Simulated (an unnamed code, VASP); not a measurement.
## Al2O3 (glassy Al2O3): VASP beside the unnamed code

Wanted: the spread between two codes on one cell, functional and k mesh. The cell is taken from a series of runs on this material, whose earlier steps may have relaxed, scaled, displaced or heated it; both programs get it as it stands.

Method: plane waves, with VASP 6.6.1 beside it; PBE, in the unnamed code.

## Step 1: The structure

The cell holds 180 atoms: 72 Al and 108 O. Cell: a = 12.596 Å, b = 12.596 Å, c = 12.596 Å, α = 90.0°, β = 90.0°, γ = 90.0°. As first built, before any earlier steps moved the atoms or strained the cell (in the runner's words): 180 atoms (72 Al, 108 O) placed at random at 3.05 g/cm^3, melted at 4500 K for 20 ps at fixed volume with the Morse and Coulomb pair potential with partial charges (Pedone, Malavasi, Menziani, Cormack and Segre, J. Phys. Chem. B 110, 11780 (2006)). Quenched from 4500 K to 300 K at 20 K/ps and fixed volume, held 5 ps. The density is a measured one.

## Step 2: VASP: single point, PBE

With cell and atoms fixed, the geometry can't cause a difference; cores, projectors, grids and the points listed under the comparison can.

Lines of VASP's logs that name or quote its potential files are left out.

The input, INCAR:

```
SYSTEM = Al2O3
PREC = Accurate
ENCUT = 600
EDIFF = 1E-06
NELM = 120
ISMEAR = 0
SIGMA = 0.01
LREAL = Auto
ALGO = Normal
GGA = PE
NBANDS = 558
LORBIT = 11
LWAVE = .FALSE.
LCHARG = .FALSE.
ISIF = 2
LASPH = .TRUE.
GGA_COMPAT = .FALSE.
EFERMI = MIDGAP
```

The input, POSCAR:

```
Al2O3
1.0
   12.5958000000      0.0000000000      0.0000000000
    0.0000000000     12.5958000000      0.0000000000
    0.0000000000      0.0000000000     12.5958000000
Al O
72 108
Direct
    0.1080100000      0.3463500000      0.8357300000
    0.6281600000      0.6761600000      0.2410400000
    0.8642900000      0.3584400000      0.7566700000
    0.9271200000      0.4164900000      0.9823500000
    0.4734600000      0.6577200000      0.4037200000
    0.2300100000      0.5713100000      0.7756300000
    0.9505600000      0.8031100000      0.6795900000
    0.3191800000      0.5349200000      0.0121400000
    0.5354300000      0.6603800000      0.9561300000
    0.8138500000      0.5326200000      0.3231000000
    0.2299800000      0.1231300000      0.8163200000
    0.3147900000      0.9293300000      0.1255300000
    0.0034700000      0.1455200000      0.7292900000
    0.1445600000      0.9272500000      0.9578600000
    0.4301500000      0.2457100000      0.7887500000
    0.1153600000      0.4111900000      0.4880000000
    0.4485200000      0.0839400000      0.5331700000
    0.5146100000      0.4092000000      0.9706700000
    0.8135800000      0.5831100000      0.6847000000
    0.9298700000      0.0615300000      0.4856100000
    0.6786000000      0.5361500000      0.8485700000
    0.1076800000      0.6278200000      0.4414400000
    0.6744600000      0.1822000000      0.7746600000
    0.7855600000      0.1580500000      0.5939600000
    0.5544500000      0.8704500000      0.0942400000
    0.6000900000      0.3947500000      0.6949800000
    0.1838400000      0.7608700000      0.6349500000
    0.9140300000      0.9438700000      0.8833900000
    0.8909900000      0.7451900000      0.3588800000
    0.4142600000      0.1517700000      0.1896700000
[... 144 atom lines left out ...]
    0.2054800000      0.8863600000      0.3979500000
    0.8767000000      0.7281200000      0.2213700000
    0.4627500000      0.8444600000      0.2021200000
    0.0101200000      0.0932200000      0.1432300000
    0.0076900000      0.9253900000      0.9932600000
    0.0685900000      0.8374000000      0.6053600000
```

The input, KPOINTS:

```
Automatic mesh
0
Gamma
1 1 1
0 0 0
```

Potentials, in the order of the species: Al and O (PBE family, release 64).

Launch:

```console
$ export OMP_NUM_THREADS=3
$ mpirun -np 1 vasp_gam
```

Numbers of over 12 decimals in the logs are rounded to 6 here.

The log of the run:

```text
[banner, memory and clock lines left out]
running    1 mpi-ranks, on    1 nodes
[...]
Offloading initialized ...    1 GPUs detected
[...]
LDA part: xc-table for (Slater+PW92), standard interpolation
 POSCAR, INCAR and KPOINTS ok, starting setup
[...]
entering main loop
       N       E                     dE             d eps       ncg     rms          rms(c)
DAV:   1     0.787313133604E+04    0.78731E+04   -0.54676E+05  1132   0.171E+03
DAV:   2    -0.795203872171E+03   -0.86683E+04   -0.83368E+04  1386   0.379E+02
DAV:   3    -0.149909168704E+04   -0.70389E+03   -0.69863E+03  1320   0.112E+02
DAV:   4    -0.151234068674E+04   -0.13249E+02   -0.13194E+02  1304   0.169E+01
[...]
DAV:  17    -0.132232518611E+04    0.48806E-05   -0.10817E-04  1296   0.182E-02    0.121E-02
DAV:  18    -0.132232518549E+04    0.62602E-06   -0.13120E-05  1312   0.673E-03    0.866E-03
DAV:  19    -0.132232518481E+04    0.67888E-06   -0.85047E-06  1304   0.625E-03
   1 F= -.13223252E+04 E0= -.13223252E+04  d E =0.000000E+00
```

OUTCAR, selected parts (step 2):

```text
  FREE ENERGIE OF THE ION-ELECTRON SYSTEM (eV)
  ---------------------------------------------------
  free  energy   TOTEN  =     -1322.3251848089 eV

  energy  without entropy=    -1322.3251848089  energy(sigma->0) =    -1322.32518481
```

The run ends at a pressure of 0.30 GPa, with forces up to 0.050 eV/Å.

## Step 3: unnamed code: single point, PBE

The unnamed code runs on its PAW soft_1 files.

The same cell, functional and mesh now go to the unnamed code, which takes its cutoff from its data sets.

The input, input.yaml:

```yaml
crystal:
  lattice:
    - [12.5958, 0.0, 0.0]
    - [0.0, 12.5958, 0.0]
    - [0.0, 0.0, 12.5958]
  atoms:
    - { symbol: Al, position: [0.10801, 0.34635, 0.83573] }
    - { symbol: Al, position: [0.62816, 0.67616, 0.24104] }
    - { symbol: Al, position: [0.86429, 0.35844, 0.75667] }
    - { symbol: Al, position: [0.92712, 0.41649, 0.98235] }
    - { symbol: Al, position: [0.47346, 0.65772, 0.40372] }
    - { symbol: Al, position: [0.23001, 0.57131, 0.77563] }
    - { symbol: Al, position: [0.95056, 0.80311, 0.67959] }
    - { symbol: Al, position: [0.31918, 0.53492, 0.01214] }
    - { symbol: Al, position: [0.53543, 0.66038, 0.95613] }
    - { symbol: Al, position: [0.81385, 0.53262, 0.3231] }
    - { symbol: Al, position: [0.22998, 0.12313, 0.81632] }
    - { symbol: Al, position: [0.31479, 0.92933, 0.12553] }
    - { symbol: Al, position: [0.00347, 0.14552, 0.72929] }
    - { symbol: Al, position: [0.14456, 0.92725, 0.95786] }
    - { symbol: Al, position: [0.43015, 0.24571, 0.78875] }
    - { symbol: Al, position: [0.11536, 0.41119, 0.488] }
    - { symbol: Al, position: [0.44852, 0.08394, 0.53317] }
    - { symbol: Al, position: [0.51461, 0.4092, 0.97067] }
    - { symbol: Al, position: [0.81358, 0.58311, 0.6847] }
    - { symbol: Al, position: [0.92987, 0.06153, 0.48561] }
    - { symbol: Al, position: [0.6786, 0.53615, 0.84857] }
    - { symbol: Al, position: [0.10768, 0.62782, 0.44144] }
    - { symbol: Al, position: [0.67446, 0.1822, 0.77466] }
    - { symbol: Al, position: [0.78556, 0.15805, 0.59396] }
    - { symbol: Al, position: [0.55445, 0.87045, 0.09424] }
    - { symbol: Al, position: [0.60009, 0.39475, 0.69498] }
    - { symbol: Al, position: [0.18384, 0.76087, 0.63495] }
    - { symbol: Al, position: [0.91403, 0.94387, 0.88339] }
    - { symbol: Al, position: [0.89099, 0.74519, 0.35888] }
    - { symbol: Al, position: [0.41426, 0.15177, 0.18967] }
[... 144 atom lines left out ...]
    - { symbol: O, position: [0.20548, 0.88636, 0.39795] }
    - { symbol: O, position: [0.8767, 0.72812, 0.22137] }
    - { symbol: O, position: [0.46275, 0.84446, 0.20212] }
    - { symbol: O, position: [0.01012, 0.09322, 0.14323] }
    - { symbol: O, position: [0.00769, 0.92539, 0.99326] }
    - { symbol: O, position: [0.06859, 0.8374, 0.60536] }
kpoints:
  mp_grid: { grid: [1, 1, 1] }
hamiltonian:
  xc: pbe
  pseudopotentials: { kind: paw, paw: { folder: soft_1 } }
scf:
  occupations: { method: fixed }
output:
  forces: true
  stress: true
  populations: true
  dos:
    method: { smearing: { sigma: 0.15 } }
    de: 0.1
    projected: { site_lists: { Al: [Al], O: [O] } }
  eigenvalues: true
  write_density: true
  write_potential: true
  volumetric_format: npy
```

Launch:

```console
$ dft run input.yaml --threads 4 --pin off --max-ram 15872MiB --backend cpu --events-out ev --progress --plain --runs-dir out
```

The log of the run:

```text
Engine: dft, aarch64-unknown-linux-gnu
Pseudopotentials: kind: paw
Pseudopotential: Al, paw, valence charge 3, recommended cutoff 420 eV (normal), soft_1/Al.paw
Pseudopotential: O, paw, valence charge 6, recommended cutoff 420 eV (normal), soft_1/O.paw
Functional definition: PBE
  parameter kappa = 0.804
  parameter beta = 0.066725
  exchange = pbe_x(kappa = kappa, mu = beta*pi^2/3)
  correlation = pbe_c(beta = beta)
Crystal: 180 atoms, lattice volume = 1998.376 Å³
Basis set: ecut = 420 eV, 39127 PW (Γ), exchange–correlation on 180×180×180 points (8 copies of the dense FFT grid, shifted against one another)
Bands: 612, of which v1, the nominal top of the filled ones, is band 432 counted from 1 (431 counted from 0)
Symmetry: 1 space group operations
Space group: P1 (ITA 1), of the structure as read, at distance tolerance 1.3e-4 Å
k-points: 1
Non-local potential: Al, projectors of the file, l = 0: 2, l = 1: 2, l = 2: 1
Non-local potential: O, projectors of the file, l = 0: 2, l = 1: 2, l = 2: 1
PAW form: soft (Blöchl's): semilocal exchange-correlation on the pseudo side does not see the compensation charge
PAW one-centre angular grid: Al, 110 points (default); XC on 64 Gauss nodes
PAW one-centre angular grid: O, 110 points (default); XC on 64 Gauss nodes
Initial density: superposition of atomic densities (chi_scale 0.1, normalization cell, long waves kept (reshape's long-wave potential 0.07 eV rms))
Initial wavefunctions: pseudopotential atomic-orbital guess
Functional: x = pbe(κ = 0.804, μ = 0.219515), c = pbe(β = 0.066725)
SCF iter   1: F=—  HF=-100321.036406 eV  |F-HF|=—  |Δ(HF+E_count)|=         —  Δρ=1.28e-1  dr2=3.38e2  ethr=3.10e-3  ⟨swp⟩=5.0  Hψ=2096  notcnv=0  defer=175
preconditioner: auto → Resta (q_TF=auto, 2.372 Å⁻¹)  ε∞=3.1  [insulator: Δε(μ)=5.403 eV  Ē_g=16.806 eV  n_scr=460 (ndim 8)  ℏωp=24.4 eV  f_vac=0.004  ε∞_Penn≈3.1]
SCF iter   2: F=—  HF=-100232.407018 eV  |F-HF|=—  |Δ(HF+E_count)|=    8.86e1  Δρ=4.56e-2  dr2=2.10e1  ethr=3.10e-3  ⟨swp⟩=3.0  Hψ=1156  notcnv=0  defer=175
SCF iter   3: F=—  HF=-100229.474095 eV  |F-HF|=—  |Δ(HF+E_count)|=    2.93e0  Δρ=2.28e-2  dr2=7.10e0  ethr=2.43e-3  ⟨swp⟩=2.0  Hψ=708  notcnv=0  defer=175
SCF iter   4: F=—  HF=-100229.305242 eV  |F-HF|=—  |Δ(HF+E_count)|=   1.69e-1  Δρ=4.87e-3  dr2=3.68e-1  ethr=8.22e-4  ⟨swp⟩=2.0  Hψ=769  notcnv=0  defer=177
SCF iter   5: F=—  HF=-100229.281907 eV  |F-HF|=—  |Δ(HF+E_count)|=   2.33e-2  Δρ=1.57e-3  dr2=4.31e-2  ethr=4.25e-5  ⟨swp⟩=2.0  Hψ=1044  notcnv=0  defer=178
SCF iter   6: F=—  HF=-100229.324256 eV  |F-HF|=—  |Δ(HF+E_count)|=   4.23e-2  Δρ=5.28e-4  dr2=5.35e-3  ethr=4.99e-6  ⟨swp⟩=3.0  Hψ=781  notcnv=0  defer=178
SCF iter   7: F=—  HF=-100229.329193 eV  |F-HF|=—  |Δ(HF+E_count)|=   4.94e-3  Δρ=3.36e-4  dr2=1.75e-3  ethr=6.20e-7  ⟨swp⟩=2.0  Hψ=873  notcnv=0  defer=178
SCF iter   8: F=—  HF=-100229.329297 eV  |F-HF|=—  |Δ(HF+E_count)|=   1.04e-4  Δρ=6.16e-5  dr2=7.10e-5  ethr=2.02e-7  ⟨swp⟩=2.0  Hψ=863  notcnv=0  defer=178
SCF iter   9: F=—  HF=-100229.329913 eV  |F-HF|=—  |Δ(HF+E_count)|=   6.16e-4  Δρ=3.79e-5  dr2=2.19e-5  ethr=8.22e-9  ⟨swp⟩=2.0  Hψ=871  notcnv=0  defer=173
SCF iter  10: F=—  HF=-100229.329915 eV  |F-HF|=—  |Δ(HF+E_count)|=   1.77e-6  Δρ=1.25e-5  dr2=2.73e-6  ethr=2.53e-9  ⟨swp⟩=2.0  Hψ=869  notcnv=0  defer=174
SCF iter  11: F=—  HF=-100229.329917 eV  |F-HF|=—  |Δ(HF+E_count)|=   1.58e-6  Δρ=3.09e-6  dr2=2.50e-7  ethr=3.16e-10  ⟨swp⟩=2.0  Hψ=949  notcnv=0  defer=174
SCF iter  12: F=—  HF=-100229.329917 eV  |F-HF|=—  |Δ(HF+E_count)|=   4.16e-7  Δρ=2.79e-6  dr2=1.19e-7  ethr=1.16e-11  ⟨swp⟩=23.0  Hψ=5711  notcnv=0
SCF iter  13: F=-100229.329917 eV  HF=-100229.329917 eV  |F-HF|=1.54e-9  |Δ(HF+E_count)|=   1.20e-8  Δρ=6.75e-7  dr2=7.37e-9  ethr=1.16e-11  ⟨swp⟩=7.0  Hψ=3107  notcnv=0
SCF 1 converged in 13 iterations: F = -100229.329917 eV  dr2 = 7.37e-9
  greatest PAW one-centre occupation: 0.863 electrons in one spin orbital (limit 2), on the O atom at site 170 (counted from 0), in its partial waves of l = 0
SCF converged after 13 iterations
Free energy (F): -100229.329917 eV
Harris-Foulkes:  -100229.329917 eV  (|F-HF|=1.54e-9)
Internal energy: -100229.329917 eV  (E = F + TS)
E sigma→0 (E₀):  -100229.329917 eV
Fermi energy:    5.141852 eV
--- Per-component energies (eV) ---
  E_band       = -1449.826926
  E_kinetic    = 20301.299192
  E_local      = -46611.960565  (includes V_loc(G=0)·N_el)
  E_nonlocal   = 6349.646507
  E_hartree    = 17827.105418
  E_xc         = -10568.915684
  E_vxc        = -12127.771996  (∫ρ·V_xc dr)
  E_paw        = -51441.353696  (= ΣΔE_a)
  E_vpaw       = -5015.339090  (= ΣTr[D̂ρ^β])
  E_aug_tail   = 0.084852  (compensation charges beyond the density's cutoff)
  E_ewald      = -36085.235942
  E_smearing   = -0.000000  (= −TS)
  E_closure    = 0.000000  (closes the sum)
  Σ components = -100229.329917   (vs F -100229.329917, Δ=0.00e0)
[...]
--- Löwdin populations: 180 sites ---
  site symbol       q [e]
     0     Al      1.6136
     1     Al      1.6438
     2     Al      1.6558
     3     Al      1.6368
     4     Al      1.7001
     5     Al      1.6870
     6     Al      1.6388
     7     Al      1.6598
     8     Al      1.6821
     9     Al      1.6310
    10     Al      1.6453
    11     Al      1.6842
    12     Al      1.6368
    13     Al      1.6477
    14     Al      1.6572
    15     Al      1.6695
    16     Al      1.6478
    17     Al      1.6544
    18     Al      1.6628
    19     Al      1.6273
    20     Al      1.7097
    21     Al      1.6463
    22     Al      1.6255
    23     Al      1.6578
[...]
172      O      6.8259
   173      O      6.8003
   174      O      6.8091
   175      O      6.8393
   176      O      6.7919
   177      O      6.8405
   178      O      6.8449
   179      O      6.8395
  spilling = 0.008187 (of n_electrons = 864.000000)
```

It took 78 s on 4 threads of Arm Neoverse V1, shared host; peak memory 3.1 GiB.

## Step 4: Differences

Known differences besides the potentials themselves: fixed occupations in the unnamed code, narrow Gaussian smearing in VASP; the cutoff is 420 eV in the unnamed code and 600 eV in VASP (PREC = Accurate, projectors in real space). Total energies have different zeros and are not compared.

Compared:

| quantity | unnamed code | VASP | difference |
| --- | --- | --- | --- |
| pressure (GPa) | 0.61 | 0.30 | +0.32 |
| gap on the k mesh (eV) | 3.425 | 3.412 | +0.014 |

The largest component of a force difference here is 24 meV/Å. A gap on the mesh is an upper bound, since the band edges may lie between its points.

## Step 5: Outcome

| Property | Result |
| --- | --- |
| difference in gap on the k mesh (single point, PBE) | 0.014 eV |
| r.m.s. force difference (single point, PBE) | 7.5 meV/Å |

**Reading.** The r.m.s. force difference is 7.5 meV/Å (single point, PBE), within the 12 meV/Å picked in this series as the mark of a large difference. Such differences can come from data sets, numerical settings and the points named under the comparisons, not from the functional's error against experiment.

[Lines on the potential files, build, host, timing and source positions are cut from VASP's logs without a mark.]

[Logs are printed without paths, hosts, clocks, repeated set-up lines and the standing remarks that a program may print on its own settings, such as how far it seeks lower states.]

[Hosts, paths, dates, database ids (printed as entryN), source tags and the programs' standing remarks are cut or masked in the printed files.]

[VASP runs that did not converge can be left out without a line of their own.]
